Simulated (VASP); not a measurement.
# Core-hole spectrum of TiS, part 2 of 2

Aim: an X-ray absorption edge of TiS by the supercell core-hole method. The cell has space group P-6m2, a computed entry that need not be the common form of this compound. The start is a computed cell from the Materials Project.

VASP 6.6.1, plane waves and PAW; the level of theory is named at each step.

So far: Starting point; Supercell without a hole.

## Step 3: L2,3 edge, Wyckoff site Ti e, full hole, excited electron kept

This step: supercell core-hole method, LDA, full hole, excited electron kept, no spin polarisation; plane waves and PAW (Ti_sv, Ti_sv, S) (VASP 6.6.1).

One core electron of the first atom, a species of its own in POSCAR, is moved to the lowest empty state, so the cell stays neutral. NBANDS covers the range above the edge.

The input, INCAR:

```
SYSTEM = TiS
PREC = Accurate
ENCUT = 400
EDIFF = 1E-06
NELM = 100
ISMEAR = 0
SIGMA = 0.05
LREAL = .FALSE.
ALGO = Normal
GGA = CA
NBANDS = 160
LASPH = .TRUE.
LWAVE = .FALSE.
LCHARG = .FALSE.
KPAR = 4
ICORELEVEL = 2
CLNT = 1
CLN = 2
CLL = 1
CLZ = 1
CH_LSPEC = .TRUE.
CH_NEDOS = 1500
CH_SIGMA = 0.5
```

The input, POSCAR:

```
TiS
1.0
    4.9007561722      2.8294528953      0.0000000000
    0.0000000001     -5.6589057906      0.0000000000
    0.0000000000      0.0000000000     -6.4341242200
Ti Ti S
1 5 6
Direct
    0.6666666667      0.6666666667      0.5000000000
    0.6666666667      0.6666666667      0.0000000000
    0.3333333334      0.0000000000      0.5000000000
    0.3333333334      0.0000000000      0.0000000000
    0.0000000000      0.3333333334      0.5000000000
    0.0000000000      0.3333333334      0.0000000000
    0.3333333333      0.6666666667      0.2500000000
    0.3333333333      0.6666666667      0.7500000000
    0.0000000000      0.0000000000      0.2500000000
    0.0000000000      0.0000000000      0.7500000000
    0.6666666667      0.3333333333      0.2500000000
    0.6666666667      0.3333333333      0.7500000000
```

The input, KPOINTS:

```
Automatic mesh
0
Gamma
4 4 3
0 0 0
```

PAW data sets: Ti_sv, Ti_sv and S (PBE family, release 64).

Run with:

```
> mpirun -np 8 vasp_std
```

What it wrote:

```text
[banner, memory and clock lines left out]
running    8 mpi-ranks, on    1 nodes
 distrk:  each k-point on    2 cores,    4 groups
 distr:  one band on    1 cores,    2 groups

 POSCAR found type information on POSCAR TiTiS
 POSCAR found :  3 types and      12 ions
|                                                                             |
|           W    W    AA    RRRRR   N    N  II  N    N   GGGG   !!!           |
|           W    W   A  A   R    R  NN   N  II  NN   N  G    G  !!!           |
|           W    W  A    A  R    R  N N  N  II  N N  N  G       !!!           |
|           W WW W  AAAAAA  RRRRR   N  N N  II  N  N N  G  GGG   !            |
|           WW  WW  A    A  R   R   N   NN  II  N   NN  G    G                |
|           W    W  A    A  R    R  N    N  II  N    N   GGGG   !!!           |
|                                                                             |
|     For optimal performance we recommend to set                             |
|       NCORE = 2 up to number-of-cores-per-socket                            |
|     NCORE specifies how many cores store one orbital (NPAR=cpu/NCORE).      |
|     This setting can greatly improve the performance of VASP for DFT.       |
|     The default, NCORE=1 might be grossly inefficient on modern             |
|     multi-core architectures or massively parallel machines. Do your        |
|     Unfortunately you need to use the default for GW and RPA                |
|     calculations (for HF NCORE is supported but not extensively tested      |
|     yet).                                                                   |
|                                                                             |

 [... a notice as in an earlier step ...]

 LDA part: xc-table for (Slater(with rela. corr.)+CA(PZ))
 , standard interpolation
 POSCAR, INCAR and KPOINTS ok, starting setup
 FFT: planning ... GRIDC
 FFT: planning ... GRID_SOFT
 FFT: planning ... GRID
 WAVECAR not read
 entering main loop
       N       E                     dE             d eps       ncg     rms          rms(c)
DAV:   1     0.916467440840E+03    0.91647E+03   -0.31109E+04  2560   0.668E+02
DAV:   2    -0.213936343617E+03   -0.11304E+04   -0.10314E+04  2560   0.229E+02
DAV:   3    -0.374282720990E+03   -0.16035E+03   -0.15177E+03  2976   0.892E+01
DAV:   4    -0.391486417739E+03   -0.17204E+02   -0.16489E+02  3768   0.230E+01
DAV:   5    -0.391999548700E+03   -0.51313E+00   -0.51262E+00  3024   0.409E+00    0.601E+01
DAV:   6    -0.463513826963E+03   -0.71514E+02   -0.48303E+02  2968   0.922E+01    0.486E+01
DAV:   7    -0.385873726161E+03    0.77640E+02   -0.25048E+01  3272   0.403E+01    0.293E+01
DAV:   8    -0.376281543796E+03    0.95922E+01   -0.59671E+00  3072   0.587E+00    0.253E+01
DAV:   9    -0.371274365477E+03    0.50072E+01   -0.54915E-01  3584   0.385E+00    0.238E+01
DAV:  10    -0.363343185735E+03    0.79312E+01   -0.42019E+00  3256   0.125E+01    0.315E+01
DAV:  11    -0.356426240928E+03    0.69169E+01   -0.17449E+01  3032   0.907E+00    0.725E+00
DAV:  12    -0.356468411618E+03   -0.42171E-01   -0.43190E-01  3184   0.214E+00    0.698E+00
DAV:  13    -0.356575101725E+03   -0.10669E+00   -0.14292E-01  3448   0.179E+00    0.710E+00
DAV:  14    -0.356707270455E+03   -0.13217E+00   -0.20909E+00  3040   0.363E+00    0.678E+00
DAV:  15    -0.356360666144E+03    0.34660E+00   -0.55960E-01  2960   0.255E+00    0.403E+00
DAV:  16    -0.356252030427E+03    0.10864E+00   -0.20945E-01  2952   0.111E+00    0.902E-01
DAV:  17    -0.356259969890E+03   -0.79395E-02   -0.10252E-02  3256   0.284E-01    0.132E+00
DAV:  18    -0.356254473647E+03    0.54962E-02   -0.49651E-02  3120   0.469E-01    0.104E+00
DAV:  19    -0.356248948593E+03    0.55251E-02   -0.22582E-02  2976   0.335E-01    0.560E-01
DAV:  20    -0.356246659078E+03    0.22895E-02   -0.42157E-03  2920   0.157E-01    0.133E-01
DAV:  21    -0.356246549155E+03    0.10992E-03   -0.14085E-04  3032   0.248E-02    0.623E-02
DAV:  22    -0.356246522662E+03    0.26493E-04   -0.21997E-05  3120   0.121E-02    0.134E-02
DAV:  23    -0.356246521963E+03    0.69853E-06   -0.24775E-06  2920   0.334E-03
   1 F= -.35624652E+03 E0= -.35624204E+03  d E =-.896356E-02
 Starting Core_Hole_Spec
 Ending Core_Hole_Spec
```

The job ended after 82 s (8 MPI ranks of Intel Xeon Platinum 8175M at 2.50GHz (Skylake/Cascade Lake), shared host; peak memory 1.8 GiB).

Parts of OUTCAR (step 3):

```text
 Found      8 irreducible k-points:

   k-points           NKPTS =      8   k-points in BZ     NKDIM =      8   number of bands    NBANDS=    160

   NELECT =     109.0000    total number of electrons

 the core state eigenenergies are
   1-  1s  -4927.5365  2s   -559.1314  2p   -471.6774
   2-  1s  -4854.0850  2s   -522.3902  2p   -429.7086
   3-  1s  -4854.1518  2s   -522.4563  2p   -429.7748
   4-  1s  -4854.0070  2s   -522.3128  2p   -429.6311
   5-  1s  -4854.1518  2s   -522.4563  2p   -429.7748
   6-  1s  -4854.0070  2s   -522.3128  2p   -429.6311
   7-  1s  -2390.9371  2s   -197.0949  2p   -141.8571
   8-  1s  -2390.9371  2s   -197.0949  2p   -141.8571
   9-  1s  -2390.9371  2s   -197.0949  2p   -141.8571
  10-  1s  -2390.9371  2s   -197.0949  2p   -141.8571
  11-  1s  -2390.9371  2s   -197.0949  2p   -141.8571
  12-  1s  -2390.9371  2s   -197.0949  2p   -141.8571

 E-fermi :   9.5281

 k-point     1 :       0.0000    0.0000    0.0000
  band No.  band energies     occupation
    ...
     51       9.0936      2.00000
     52       9.2558      2.00000
     53       9.2558      2.00000
     54       9.3248      2.00000
     55       9.3248      2.00000
     56       9.8846      0.00000
     57       9.8846      0.00000
     58      10.0056      0.00000
     59      10.4127      0.00000
     60      10.4127      0.00000
    ...

 k-point     2 :       0.2500    0.0000    0.0000
  band No.  band energies     occupation
    ...
     53       8.9985      2.00000
     54       9.0970      2.00000
     55       9.4953      1.64683
     56       9.5364      0.81482
     57       9.5493      0.54920
     58      10.1451      0.00000
     59      10.3486      0.00000
     60      10.7098      0.00000
     61      10.7664      0.00000
     62      10.8129      0.00000
    ...

  Total      -11.2619267    -11.2619267    -14.3530972      0.0000000     -0.0000000      0.0000000
  in kB     -101.1202833   -101.1202833   -128.8757503      0.0000000     -0.0000000      0.0000000
  external PRESSURE =    -110.3721056 kB  Pullay stress =       0.0000000 kB

 POSITION                                       TOTAL-FORCE (eV/Angst)
 -----------------------------------------------------------------------------------
      3.26717     -1.88630     -3.21706         0.000000      0.000000     -0.000000
      3.26717     -1.88630      0.00000         0.000000      0.000000     -0.000000
      1.63359      0.94315     -3.21706         0.000000      0.000000     -0.000000
      1.63359      0.94315      0.00000         0.000000      0.000000     -0.000000
      0.00000     -1.88630     -3.21706         0.000000      0.000000     -0.000000
      0.00000     -1.88630      0.00000         0.000000      0.000000     -0.000000
      1.63359     -2.82945     -1.60853         0.100782      0.058187     -0.125356
      1.63359     -2.82945     -4.82559         0.100782      0.058187      0.125356
      0.00000      0.00000     -1.60853        -0.100782      0.058187     -0.125356
      0.00000      0.00000     -4.82559        -0.100782      0.058187      0.125356
      3.26717      0.00000     -1.60853         0.000000     -0.116373     -0.125356
      3.26717      0.00000     -4.82559         0.000000     -0.116373      0.125356
 -----------------------------------------------------------------------------------
    total drift:                                0.000016     -0.000009      0.000001

  FREE ENERGIE OF THE ION-ELECTRON SYSTEM (eV)
  ---------------------------------------------------
  free  energy   TOTEN  =      -356.2465219633 eV

  energy  without entropy=     -356.2375584081  energy(sigma->0) =     -356.24204019

[... 8 parts as in an earlier step ...]

[... 4 further parts left out ...]
```

Numbers from this step:

| Item | Value |
| --- | --- |
| free energy (TOTEN) | -356.2465 eV |
| energy at zero smearing | -356.2420 eV |
| pressure | -11.04 GPa |

The imaginary dielectric function times 10^5 has structure finer than the step of the table below, so its rows give means over 2 eV, whole bins alone (the curve runs from 446 to 491 eV). Peaks (eV: height): xx 451.1: 743; zz 451.0: 830.

Smoothed further by a Gaussian, to a width of roughly 1 to 1.2 eV in all; heights scale with one over the cell volume; the energy axis is the program's own, and the fall at its high end is where NBANDS ends. Imaginary dielectric function times 10^5 against photon energy; means over each step:

| photon energy (eV) | xx | zz |
| --- | --- | --- |
| 448 | 1.17 | 1.20 |
| 450 | 348 | 391 |
| 452 | 466 | 486 |
| 454 | 69.4 | 70.4 |
| 456 | 52.1 | 28.6 |
| 458 | 63.4 | 58.3 |
| 460 | 48.0 | 59.1 |
| 462 | 34.6 | 33.4 |
| 464 | 35.8 | 34.2 |
| 466 | 26.2 | 29.4 |
| 468 | 32.4 | 26.2 |
| 470 | 44.2 | 40.5 |
| 472 | 29.7 | 29.4 |
| 474 | 29.3 | 28.9 |
| 476 | 29.1 | 35.5 |
| 478 | 25.3 | 21.6 |
| 480 | 1.35 | 1.73 |
| 482 | 0 | 0 |

The smoothed xx curve reaches a tenth of its top at about 449 eV.

## Step 4: L2,3 edge, Wyckoff site Ti e, no hole

This step: supercell core-hole method, LDA, no hole, no spin polarisation; plane waves and PAW (Ti_sv, Ti_sv, S) (VASP 6.6.1).

With CLZ = 0 the final states feel no hole, which shows what the hole does. NBANDS covers the range above the edge.

INCAR, as its differences from that of step 3:

```diff
@@ -19,3 +19,3 @@
 CLL = 1
-CLZ = 1
+CLZ = 0
 CH_LSPEC = .TRUE.
```

POSCAR is that of step 3.

KPOINTS is that of step 3.

Run with:

```
> mpirun -np 8 vasp_std
```

What it wrote:

```text
[banner, memory and clock lines left out]
running    8 mpi-ranks, on    1 nodes
 distrk:  each k-point on    2 cores,    4 groups
 distr:  one band on    1 cores,    2 groups

 POSCAR found type information on POSCAR TiTiS
 POSCAR found :  3 types and      12 ions
 [... a notice as in an earlier step ...]

 [... a notice as in an earlier step ...]

 LDA part: xc-table for (Slater(with rela. corr.)+CA(PZ))
 , standard interpolation
 POSCAR, INCAR and KPOINTS ok, starting setup
 FFT: planning ... GRIDC
 FFT: planning ... GRID_SOFT
 FFT: planning ... GRID
 WAVECAR not read
 entering main loop
       N       E                     dE             d eps       ncg     rms          rms(c)
DAV:   1     0.119460376764E+04    0.11946E+04   -0.30432E+04  2560   0.657E+02
DAV:   2     0.643876013160E+02   -0.11302E+04   -0.10300E+04  2560   0.227E+02
DAV:   3    -0.975246171288E+02   -0.16191E+03   -0.15330E+03  3032   0.879E+01
DAV:   4    -0.110675644118E+03   -0.13151E+02   -0.12572E+02  3632   0.212E+01
DAV:   5    -0.110927108156E+03   -0.25146E+00   -0.25117E+00  3048   0.313E+00    0.309E+01
DAV:   6    -0.100104262809E+03    0.10823E+02   -0.52732E+00  3152   0.191E+01    0.986E+00
DAV:   7    -0.998104975773E+02    0.29377E+00   -0.17417E+00  3280   0.482E+00    0.729E+00
DAV:   8    -0.997429049428E+02    0.67593E-01   -0.18602E-01  3368   0.169E+00    0.201E+00
DAV:   9    -0.997227569339E+02    0.20148E-01   -0.45178E-02  3048   0.119E+00    0.803E-01
DAV:  10    -0.997234496919E+02   -0.69276E-03   -0.49754E-03  3224   0.449E-01    0.298E-01
DAV:  11    -0.997228839655E+02    0.56573E-03   -0.45384E-03  3400   0.385E-01    0.224E-01
DAV:  12    -0.997221172409E+02    0.76672E-03   -0.11496E-03  3360   0.208E-01    0.904E-02
DAV:  13    -0.997220657598E+02    0.51481E-04   -0.26468E-04  3280   0.765E-02    0.807E-02
DAV:  14    -0.997220559401E+02    0.98197E-05   -0.33037E-05  3192   0.259E-02    0.450E-02
DAV:  15    -0.997220548800E+02    0.10602E-05   -0.96107E-06  3608   0.164E-02    0.162E-02
DAV:  16    -0.997220539068E+02    0.97314E-06   -0.26904E-06  2800   0.781E-03
   1 F= -.99722054E+02 E0= -.99720517E+02  d E =-.307371E-02
 Starting Core_Hole_Spec
 Ending Core_Hole_Spec
```

Wall time 55 s (8 MPI ranks); peak memory 1.7 GiB.

OUTCAR, selected parts (step 4):

```text
 Found      8 irreducible k-points:

   NELECT =     108.0000    total number of electrons

 the core state eigenenergies are
   1-  1s  -4853.9338  2s   -522.2458  2p   -429.5635
   2-  1s  -4853.9338  2s   -522.2459  2p   -429.5635
   3-  1s  -4853.9335  2s   -522.2457  2p   -429.5634
   4-  1s  -4853.9338  2s   -522.2459  2p   -429.5636
   5-  1s  -4853.9335  2s   -522.2457  2p   -429.5634
   6-  1s  -4853.9338  2s   -522.2459  2p   -429.5636
   7-  1s  -2390.7341  2s   -196.9209  2p   -141.6803
   8-  1s  -2390.7341  2s   -196.9209  2p   -141.6803
   9-  1s  -2390.7341  2s   -196.9208  2p   -141.6803
  10-  1s  -2390.7341  2s   -196.9208  2p   -141.6803
  11-  1s  -2390.7341  2s   -196.9209  2p   -141.6803
  12-  1s  -2390.7341  2s   -196.9209  2p   -141.6803

 E-fermi :   9.5279

 k-point     1 :       0.0000    0.0000    0.0000
  band No.  band energies     occupation
    ...
     49       7.4274      2.00000
     50       9.4324      1.99309
     51       9.4324      1.99309
     52       9.4892      1.72602
     53       9.4892      1.72601
     54       9.5702      0.23164
     55       9.5702      0.23164
     56      10.1281      0.00000
     57      10.1281      0.00000
     58      10.6666      0.00000
    ...

 k-point     2 :       0.2500    0.0000    0.0000
  band No.  band energies     occupation
    ...
     50       8.9677      2.00000
     51       9.0185      2.00000
     52       9.1472      2.00000
     53       9.1473      2.00000
     54       9.3230      2.00000
     55       9.7940      0.00000
     56       9.8450      0.00000
     57       9.8943      0.00000
     58      10.4620      0.00000
     59      10.7032      0.00000
    ...

  Total       -8.9972893     -8.9972893    -11.0327924      0.0000000     -0.0000000      0.0000000
  in kB      -80.7862162    -80.7862162    -99.0628979      0.0000000     -0.0000000      0.0000000
  external PRESSURE =     -86.8784434 kB  Pullay stress =       0.0000000 kB

 POSITION                                       TOTAL-FORCE (eV/Angst)
 -----------------------------------------------------------------------------------
      3.26717     -1.88630     -3.21706        -0.000000      0.000000     -0.000000
      3.26717     -1.88630      0.00000        -0.000000      0.000000     -0.000000
      1.63359      0.94315     -3.21706        -0.000000     -0.000000     -0.000000
      1.63359      0.94315      0.00000         0.000000      0.000000     -0.000000
      0.00000     -1.88630     -3.21706        -0.000000     -0.000000     -0.000000
      0.00000     -1.88630      0.00000        -0.000000     -0.000000     -0.000000
      1.63359     -2.82945     -1.60853        -0.000017     -0.000010      0.000062
      1.63359     -2.82945     -4.82559        -0.000017     -0.000010     -0.000062
      0.00000      0.00000     -1.60853         0.000017     -0.000010      0.000062
      0.00000      0.00000     -4.82559         0.000017     -0.000010     -0.000062
      3.26717      0.00000     -1.60853        -0.000000      0.000019      0.000062
      3.26717      0.00000     -4.82559        -0.000000      0.000019     -0.000062
 -----------------------------------------------------------------------------------
    total drift:                                0.000001     -0.000001      0.000001

  FREE ENERGIE OF THE ION-ELECTRON SYSTEM (eV)
  ---------------------------------------------------
  free  energy   TOTEN  =       -99.7220539068 eV

  energy  without entropy=      -99.7189801930  energy(sigma->0) =      -99.72051705

[... 9 parts as in an earlier step ...]

[... 4 further parts left out ...]
```

Numbers from this step:

```yaml
free_energy_toten: -99.7221 eV
energy_at_zero_smearing: -99.7205 eV
pressure: -8.688 GPa
```

Smoothed further by a Gaussian, to a width of roughly 1 to 1.2 eV in all; heights scale with one over the cell volume; the energy axis is the program's own, and the fall at its high end is where NBANDS ends. Table of imaginary dielectric function times 10^5 by photon energy; read off at these points:

| photon energy (eV) | xx | zz |
| --- | --- | --- |
| 448.0 | 0.00125 | 7.4e-4 |
| 449.0 | 1.41 | 0.916 |
| 450.0 | 68.5 | 55.4 |
| 451.0 | 314 | 311 |
| 452.0 | 637 | 683 |
| 452.2 | 659 | 707 |
| 453.0 | 449 | 479 |
| 454.0 | 169 | 206 |
| 455.0 | 54.2 | 39.4 |
| 456.0 | 60.8 | 27.5 |
| 457.0 | 86.5 | 66.2 |
| 458.0 | 92.2 | 75.1 |
| 459.0 | 62.5 | 66.8 |
| 460.0 | 70.8 | 93.1 |
| 461.0 | 47.9 | 53.6 |
| 462.0 | 40.0 | 38.8 |
| 463.0 | 47.7 | 44.4 |
| 464.0 | 48.9 | 42.9 |
| 465.0 | 34.6 | 41.2 |
| 466.0 | 32.2 | 36.8 |
| 467.0 | 30.6 | 33.7 |
| 468.0 | 28.9 | 24.8 |
| 469.0 | 55.6 | 39.9 |
| 470.0 | 52.5 | 46.7 |
| 471.0 | 47.4 | 51.1 |
| 472.0 | 36.2 | 35.0 |
| 473.0 | 31.6 | 30.1 |
| 474.0 | 39.5 | 35.6 |
| 475.0 | 26.4 | 32.3 |
| 476.0 | 31.0 | 39.8 |
| 477.0 | 43.4 | 47.8 |
| 478.0 | 34.2 | 26.4 |
| 479.0 | 8.66 | 6.96 |
| 480.0 | 0.830 | 1.34 |
| 481.0 | 0.00652 | 0.0124 |

The smoothed xx curve reaches a tenth of its top at about 450 eV.

## Step 5: Summary

This step: supercell core-hole method, LDA; plane waves and PAW (VASP 6.6.1).

Derived from the runs above.

Core-hole runs:

| site | hole | cost (core minutes) |
| --- | --- | --- |
| Ti e | full hole, excited electron kept | 10.93 |
| Ti e | no hole | 7.33 |

## Step 6: Outcome

* L2,3 edge of Ti e, full hole, excited electron kept: xx reaches a tenth of its top at 449.46 eV on the program's axis; share within the next 5 eV of the next 20 eV: 73 %
* L2,3 edge of Ti e, no hole: xx reaches a tenth of its top at 449.99 eV on the program's axis; share within the next 5 eV of the next 20 eV: 67 %

**Reading.** The Ti L2,3 edge, for light polarised along x, reaches a tenth of its top at 449.46 eV on the program's axis. That mark passes over any weaker pre-edge, and only dipole transitions enter. The electron from the core stays in the cell and fills some of the lowest empty states. Whether the program still counts those as final states wasn't checked, so features at and just under the onset are in doubt. Share of the first 20 eV of absorption, for light polarised along x, that lies within 5 eV of each run's own onset: 67 % with no hole and 73 % with full hole, excited electron kept. The hole draws weight to the edge. One site of the element was run (Wyckoff letter e). With 12 atoms and a 4×4×3 mesh the peak shapes still carry the imprint of the mesh, and the holes are close enough to feel one another. The fall at the high end is where NBANDS ends. The method knows neither the spin-orbit splitting of the core shell nor multiplets, so the measured edge has more structure. The other core electrons stay frozen, so neither the program's energy axis nor the change of TOTEN is an excitation energy; spectra are aligned at the onset when set beside measurement. The given cell is kept, although it stands at -8.7 GPa at LDA and ENCUT = 400 eV, which holds the mismatch of the given cell with this functional, any error of the entry itself and any basis-set error. Not tabulated here, as repeats of values shown or as unfit to read for their mesh, reference level or band range: core levels (L2,3 edge).

[Lines on the potential files, build, host, timing and source positions are cut from VASP's logs without a mark.]

[Logs are printed without paths, hosts, clocks, repeated set-up lines and the standing remarks that a program may print on its own settings, such as how far it seeks lower states.]

[Hosts, paths, dates, database ids (printed as entryN), source tags and the programs' standing remarks are cut or masked in the printed files.]
